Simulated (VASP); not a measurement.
# PbS (Galena) (Fm-3m) in VASP: single point with LDA

Aim: the single point of PbS (Galena) with LDA.

Everything below comes from runs of VASP 6.6.1. Logs are shortened: lines on timing, memory, paths and dates and some standing lists are left out, and cuts for length are marked.

### Step 1. The structure

The structure is cubic, space group Fm-3m (No. 225). Conventional cell: a = 5.904 Å, b = 5.904 Å, c = 5.904 Å, α = 90.00°, β = 90.00°, γ = 90.00°. Pb (site symmetry m-3m) is surrounded by 6 S at 2.95 Å. S (site symmetry m-3m) has 6 Pb at 2.95 Å as nearest neighbours.

### Step 2. Single point, LDA

INCAR reads:

```
SYSTEM = PbS
ALGO     = Normal         ! electronic algorithm
EDIFF    = 1E-6           ! SCF threshold, eV
ENCUT    = 520            ! plane-wave cutoff, eV
ISIF     = 2              ! what is computed and relaxed
ISMEAR   = 0              ! smearing method
LASPH    = .True.         ! aspherical terms in the spheres
LCHARG   = .False.        ! write CHGCAR
LREAL    = .False.        ! projectors in reciprocal space
LWAVE    = .False.        ! write WAVECAR
NBANDS   = 17             ! bands
NELM     = 80             ! most SCF steps
PREC     = Accurate       ! precision mode
SIGMA    = 0.01           ! smearing width, eV
```

KPOINTS reads:

```
k-points
0
Gamma
  12 12 12
  0 0 0
```

POSCAR reads:

```
PbS
1.0
    0.0000000000      2.9520077971      2.9520077971
    2.9520077971      0.0000000000      2.9520077971
    2.9520077971      2.9520077971      0.0000000000
Pb S
1 1
Direct
    0.0000000000      0.0000000000      0.0000000000
    0.5000000000      0.5000000000      0.5000000000
```

Potentials or basis: VASP PAW LDA potentials, release 64 (Pb_d, S).

On the command line:

```sh
$ cat potpaw_LDA.64/Pb_d/POTCAR potpaw_LDA.64/S/POTCAR > POTCAR
$ mpirun -np 1 vasp_std > vasp.out
```

OUTCAR:

```text
SYSTEM = PbS
   EDIFF = 1E-6
   ENCUT = 520
   ISIF = 2
   ISMEAR = 0
   LASPH = .True.
   LREAL = .False.
   NELM = 80
   PREC = Accurate

 ion  position               nearest neighbor table
   1  0.000  0.000  0.000-   2 2.95   2 2.95   2 2.95   2 2.95   2 2.95   2 2.95
   2  0.500  0.500  0.500-   1 2.95   1 2.95   1 2.95   1 2.95   1 2.95   1 2.95

  LATTYP: Found a face centered cubic cell.
 ALAT       =     5.9040155942

  Lattice vectors:

 A1 = (   0.0000000000,   2.9520077971,   2.9520077971)
 A2 = (   2.9520077971,   0.0000000000,   2.9520077971)
 A3 = (   2.9520077971,   2.9520077971,   0.0000000000)

Analysis of symmetry for initial positions (statically):
=====================================================================
 Subroutine PRICEL returns:
 Original cell was already a primitive cell.

 Routine SETGRP: Setting up the symmetry group for a
 face centered cubic supercell.

 Subroutine GETGRP returns: Found 48 space group operations
 (whereof 48 operations were pure point group operations)
 out of a pool of 48 trial point group operations.

The static configuration has the point symmetry O_h .

Analysis of symmetry for dynamics (positions and initial velocities):
=====================================================================
 Subroutine PRICEL returns:
 Original cell was already a primitive cell.

 Routine SETGRP: Setting up the symmetry group for a
 face centered cubic supercell.

 Subroutine GETGRP returns: Found 48 space group operations
 (whereof 48 operations were pure point group operations)
 out of a pool of 48 trial point group operations.

The dynamic configuration has the point symmetry O_h .

 Subroutine INISYM returns: Found 48 space group operations
 (whereof 48 operations are pure point group operations),
 and found     1 'primitive' translations

----------------------------------------------------------------------------------------

                                     Primitive cell

  volume of cell :      51.4497

  direct lattice vectors                    reciprocal lattice vectors
     0.000000000  2.952007797  2.952007797    -0.169376246  0.169376246  0.169376246
     2.952007797  0.000000000  2.952007797     0.169376246 -0.169376246  0.169376246
     2.952007797  2.952007797  0.000000000     0.169376246  0.169376246 -0.169376246

  length of vectors
     4.174769463  4.174769463  4.174769463     0.293368264  0.293368264  0.293368264

  position of ions in fractional coordinates (direct lattice)
     0.000000000  0.000000000  0.000000000
     0.500000000  0.500000000  0.500000000

  ion indices of the primitive-cell ions
   primitive index   ion index
                 1           1
                 2           2

----------------------------------------------------------------------------------------

 KPOINTS: k-points

Automatic generation of k-mesh.
 Grid dimensions read from file:
 generate k-points for:   12   12   12

 Generating k-lattice:

  Cartesian coordinates                     Fractional coordinates (reciprocal lattice)
    -0.014114687  0.014114687  0.014114687     0.083333333  0.000000000  0.000000000
     0.014114687 -0.014114687  0.014114687     0.000000000  0.083333333  0.000000000
     0.014114687  0.014114687 -0.014114687     0.000000000  0.000000000  0.083333333

  Length of vectors
     0.024447355  0.024447355  0.024447355

  Shift w.r.t. Gamma in fractional coordinates (k-lattice)
     0.000000000  0.000000000  0.000000000

 Subroutine IBZKPT returns following result:
 ===========================================

 Found     72 irreducible k-points:

 Following reciprocal coordinates:
            Coordinates               Weight
  0.000000  0.000000  0.000000      1.000000
  0.083333  0.000000  0.000000      8.000000
  0.166667  0.000000  0.000000      8.000000
  0.250000  0.000000  0.000000      8.000000
  0.333333  0.000000  0.000000      8.000000
  0.416667  0.000000  0.000000      8.000000
[... 16 lines left out ...]
  0.500000  0.166667  0.000000     24.000000
 -0.416667  0.166667  0.000000     24.000000
 [... further k-points ...]
   k-points           NKPTS =     72   k-points in BZ     NKDIM =     72   number of bands    NBANDS=     17
   number of dos      NEDOS =    301   number of ions     NIONS =      2
   total plane-waves  NPLWV =  32768
   dimension x,y,z NGX =    32 NGY =   32 NGZ =   32
   dimension x,y,z NGXF=    64 NGYF=   64 NGZF=   64
   ions per type =               1   1
   NGX,Y,Z   is equivalent  to a cutoff of  12.74, 12.74, 12.74 a.u.
   NGXF,Y,Z  is equivalent  to a cutoff of  25.49, 25.49, 25.49 a.u.
 SYSTEM =  PbS
   PREC   = accura    normal or accurate (medium, high low for compatibility)
   ISTART =      0    job   : 0-new  1-cont  2-samecut
   ICHARG =      2    charge: 1-file 2-atom 10-const
   ISPIN  =      1    spin polarized calculation?
   LNONCOLLINEAR =      F non collinear calculations
   LSORBIT =      F    spin-orbit coupling
   LASPH  =      T    aspherical Exc in radial PAW
   ENCUT  =  520.0 eV  38.22 Ry    6.18 a.u.   7.76  7.76  7.76*2*pi/ulx,y,z
   NELM   =     80;   NELMIN=  2; NELMDL= -5     # of ELM steps
   EDIFF  = 0.1E-05   stopping-criterion for ELM
   LREAL  =      F    real-space projection
   EDIFFG = 0.1E-04   stopping-criterion for IOM
   NSW    =      0    number of steps for IOM
   IBRION =     -1    ionic relax: 0-MD 1-quasi-New 2-CG
   NFREE  =      0    steps in history (QN), initial steepest desc. (CG)
   ISIF   =      2    stress and relaxation
   ISYM   =      2    0-nonsym 1-usesym 2-fastsym
   POTIM  = 0.5000    time-step for ionic-motion
   TEBEG  =    0.0;   TEEND  =   0.0 temperature during run
   PSTRESS=    0.0 pullay stress
   NELECT =      20.0000    total number of electrons
   NUPDOWN=      -1.0000    fix difference up-down
   EMIN   =  10.00;   EMAX   =-10.00  energy-range for DOS
   EFERMI =   0.00;   METHOD = LEGACY
   ISMEAR =     0;   SIGMA  =   0.01  broadening in eV -4-tet -1-fermi 0-gaus
   EFERMI_NEDOS =   21; number of points for ismear=-14 and -15
   IALGO  =     38    algorithm
   IMIX   =      4    mixing-type and parameters
     AMIX     =   0.40;   BMIX     =  1.00
     AMIX_MAG =   1.60;   BMIX_MAG =  1.00
  volume/ion in A,a.u.               =      25.72       173.60
  Fermi-wavevector in a.u.,A,eV,Ry     =   1.194787  2.257821 19.422550  1.427517
  Thomas-Fermi vector in A             =   2.330769
   LORBIT       =      0    0 simple, 1 ext, 2 COOP (PROOUT), +10 PAW based schemes
   GGA     = CA    functional components
   LHFCALC =     F    Hartree Fock is set to
   AEXX    =    0.0000 exact exchange contribution
   IVDW    =     0    specifies the selected vdW correction
   LEPSILON=     F    determine dielectric tensor
   LRPA    =     F    only Hartree local field effects (RPA)
 non-spin polarized calculation
 Gauss-broadening in eV      SIGMA  =   0.01
  energy-cutoff  :      520.00
  volume of cell :       51.45
 maximum number of plane-waves:      1411
   NGX = 15   NGY = 15   NGZ = 15

 number of electron      19.9999997 magnetization

 Free energy of the ion-electron system (eV)
  ---------------------------------------------------
  ext. energy  EPLUGINS =         0.00000000
  ---------------------------------------------------
  free energy    TOTEN  =        -9.99070653 eV

  energy without entropy =       -9.99070653  energy(sigma->0) =       -9.99070653

 E-fermi :   5.8611     XC(G=0): -10.0925

 val. band max:        5.8008828458   @ k =   0.5000   0.0000   0.0000
 cond. band min:       5.9553483696   @ k =   0.5000   0.0000   0.0000
 fundamental gap:      0.1544655238
 Fermi energy:         5.8610612904

 k-point     1 :       0.0000    0.0000    0.0000
  band No.  band energies     occupation
      1     -11.0181      2.00000
      2     -11.0181      2.00000
      3     -11.0181      2.00000
      4     -11.0095      2.00000
      5     -11.0095      2.00000
      6      -7.9147      2.00000
[... 9 lines left out ...]
     16      12.3927      0.00000
     17      14.1768      0.00000

 k-point     2 :       0.0833    0.0000    0.0000
  band No.  band energies     occupation
      1     -11.0178      2.00000
      2     -11.0166      2.00000
      3     -11.0166      2.00000
      4     -11.0098      2.00000
      5     -11.0098      2.00000
      6      -7.8522      2.00000
[... 9 lines left out ...]
     16      12.5801      0.00000
     17      14.8331      0.00000

 k-point     3 :       0.1667    0.0000    0.0000
  band No.  band energies     occupation
      1     -11.0200      2.00000
      2     -11.0200      2.00000
      3     -11.0169      2.00000
      4     -11.0034      2.00000
      5     -11.0034      2.00000
      6      -7.6700      2.00000
[... 9 lines left out ...]
     16      13.0087      0.00000
     17      16.1206      0.00000

 k-point     4 :       0.2500    0.0000    0.0000
  band No.  band energies     occupation
      1     -11.0278      2.00000
      2     -11.0278      2.00000
      3     -11.0161      2.00000
      4     -10.9914      2.00000
      5     -10.9914      2.00000
      6      -7.3859      2.00000
[... 9 lines left out ...]
     16      13.6316      0.00000
     17      17.5504      0.00000

 k-point     5 :       0.3333    0.0000    0.0000
  band No.  band energies     occupation
      1     -11.0359      2.00000
      2     -11.0359      2.00000
      3     -11.0157      2.00000
      4     -10.9792      2.00000
      5     -10.9792      2.00000
      6      -7.0417      2.00000
[... 9 lines left out ...]
     16      14.4313      0.00000
     17      17.9538      0.00000

 k-point     6 :       0.4167    0.0000    0.0000
  band No.  band energies     occupation
      1     -11.0419      2.00000
      2     -11.0419      2.00000
      3     -11.0155      2.00000
      4     -10.9701      2.00000
      5     -10.9701      2.00000
      6      -6.7260      2.00000
[... 9 lines left out ...]
     16      15.3166      0.00000
     17      16.9393      0.00000

 k-point     7 :       0.5000    0.0000    0.0000
  band No.  band energies     occupation
      1     -11.0440      2.00000
      2     -11.0440      2.00000
      3     -11.0154      2.00000
      4     -10.9668      2.00000
      5     -10.9668      2.00000
      6      -6.5884      2.00000
[... 9 lines left out ...]
     16      15.8460      0.00000
     17      16.2513      0.00000

 k-point     8 :       0.0833    0.0833    0.0000
  band No.  band energies     occupation
      1     -11.0200      2.00000
      2     -11.0150      2.00000
      3     -11.0139      2.00000
      4     -11.0139      2.00000
      5     -11.0076      2.00000
      6      -7.8309      2.00000
[... 9 lines left out ...]
     16      12.9878      0.00000
     17      14.9593      0.00000
[... 203 lines left out ...]
      1     -11.0351      2.00000
      2     -11.0252      2.00000
      3     -11.0024      2.00000
      4     -11.0021      2.00000
      5     -11.0021      2.00000
      6      -7.5813      2.00000
[... 9 lines left out ...]
     16      14.2313      0.00000
     17      15.1912      0.00000

 k-point    20 :       0.2500    0.1667    0.0000
  band No.  band energies     occupation
      1     -11.0501      2.00000
      2     -11.0264      2.00000
      3     -11.0062      2.00000
      4     -10.9945      2.00000
      5     -10.9886      2.00000
      6      -7.3642      2.00000
[... 9 lines left out ...]
     16      14.7585      0.00000
     17      15.9469      0.00000

 k-point    21 :       0.3333    0.1667    0.0000
  band No.  band energies     occupation
      1     -11.0632      2.00000
      2     -11.0236      2.00000
      3     -11.0128      2.00000
      4     -10.9879      2.00000
      5     -10.9758      2.00000
      6      -7.0639      2.00000
[... 9 lines left out ...]
     16      15.3543      0.00000
     17      17.2001      0.00000

 k-point    22 :       0.4167    0.1667    0.0000
  band No.  band energies     occupation
      1     -11.0714      2.00000
      2     -11.0204      2.00000
      3     -11.0177      2.00000
      4     -10.9833      2.00000
      5     -10.9670      2.00000
      6      -6.7372      2.00000
[... 9 lines left out ...]
     16      16.0640      0.00000
     17      17.0614      0.00000

 k-point    23 :       0.5000    0.1667    0.0000
  band No.  band energies     occupation
      1     -11.0730      2.00000
      2     -11.0271      2.00000
      3     -11.0112      2.00000
      4     -10.9808      2.00000
      5     -10.9645      2.00000
      6      -6.4885      2.00000
[... 9 lines left out ...]
     16      16.1227      0.00000
     17      16.5637      0.00000

 k-point    24 :      -0.4167    0.1667    0.0000
  band No.  band energies     occupation
      1     -11.0676      2.00000
      2     -11.0315      2.00000
      3     -11.0072      2.00000
      4     -10.9797      2.00000
      5     -10.9686      2.00000
      6      -6.4496      2.00000
[... 9 lines left out ...]
     16      15.2487      0.00000
     17      17.1586      0.00000

 [... further k-points ...]

------------------------ aborting loop because EDIFF is reached ----------------------------------------

  FORCE on cell =-STRESS in cart. coord.  units (eV):
  Direction    XX          YY          ZZ          XY          YZ          ZX
  --------------------------------------------------------------------------------------
  -------------------------------------------------------------------------------------
  Total       -0.5651769     -0.5651769     -0.5651769      0.0000000     -0.0000000      0.0000000
  in kB      -17.5999920    -17.5999920    -17.5999920      0.0000000     -0.0000000      0.0000000
  external PRESSURE =     -17.5999920 kB  Pullay stress =       0.0000000 kB

 VOLUME and BASIS-vectors are now :
 -----------------------------------------------------------------------------
  energy-cutoff  :      520.00
  volume of cell :       51.45
      direct lattice vectors                 reciprocal lattice vectors
     0.000000000  2.952007797  2.952007797    -0.169376246  0.169376246  0.169376246
     2.952007797  0.000000000  2.952007797     0.169376246 -0.169376246  0.169376246
     2.952007797  2.952007797  0.000000000     0.169376246  0.169376246 -0.169376246

 POSITION                                       TOTAL-FORCE (eV/Angst)
 -----------------------------------------------------------------------------------
      0.00000      0.00000      0.00000         0.000000      0.000000      0.000000
      2.95201      2.95201      2.95201        -0.000000     -0.000000     -0.000000
 -----------------------------------------------------------------------------------
    total drift:                                0.000000     -0.000000     -0.000000

  FREE ENERGIE OF THE ION-ELECTRON SYSTEM (eV)
  ---------------------------------------------------
  free  energy   TOTEN  =        -9.9907065328 eV

  energy  without entropy=       -9.9907065328  energy(sigma->0) =       -9.99070653
```

Wall time 34 s (1 thread of Intel Xeon Platinum 8375C at 2.90GHz (Ice Lake), shared host); peak memory 0.19 GiB.

What came out:

| Quantity | Value |
| --- | --- |
| Free energy | -9.9907 eV |
| Pressure | -1.8 GPa |
| Band gap on the k mesh | 0.15 eV, direct |

Levels at points of the mesh, in eV from the valence-band top:
| k point | band 8 | band 9 | band 10 | band 11 | band 12 | band 13 |
| --- | --- | --- | --- | --- | --- | --- |
| (0.00, 0.00, 0.00) | -2.25 | -2.25 | -2.25 | 5.09 | 5.09 | 5.09 |
| (0.50, 0.00, 0.00) | -1.83 | -1.83 | 0.00 | 0.15 | 1.78 | 1.78 |
| (0.50, 0.50, 0.00) | -5.40 | -3.57 | -3.57 | 3.65 | 5.49 | 5.60 |

Caveat: spin-orbit coupling is left out, which as a rule narrows the gap of such compounds by several tenths of an eV.
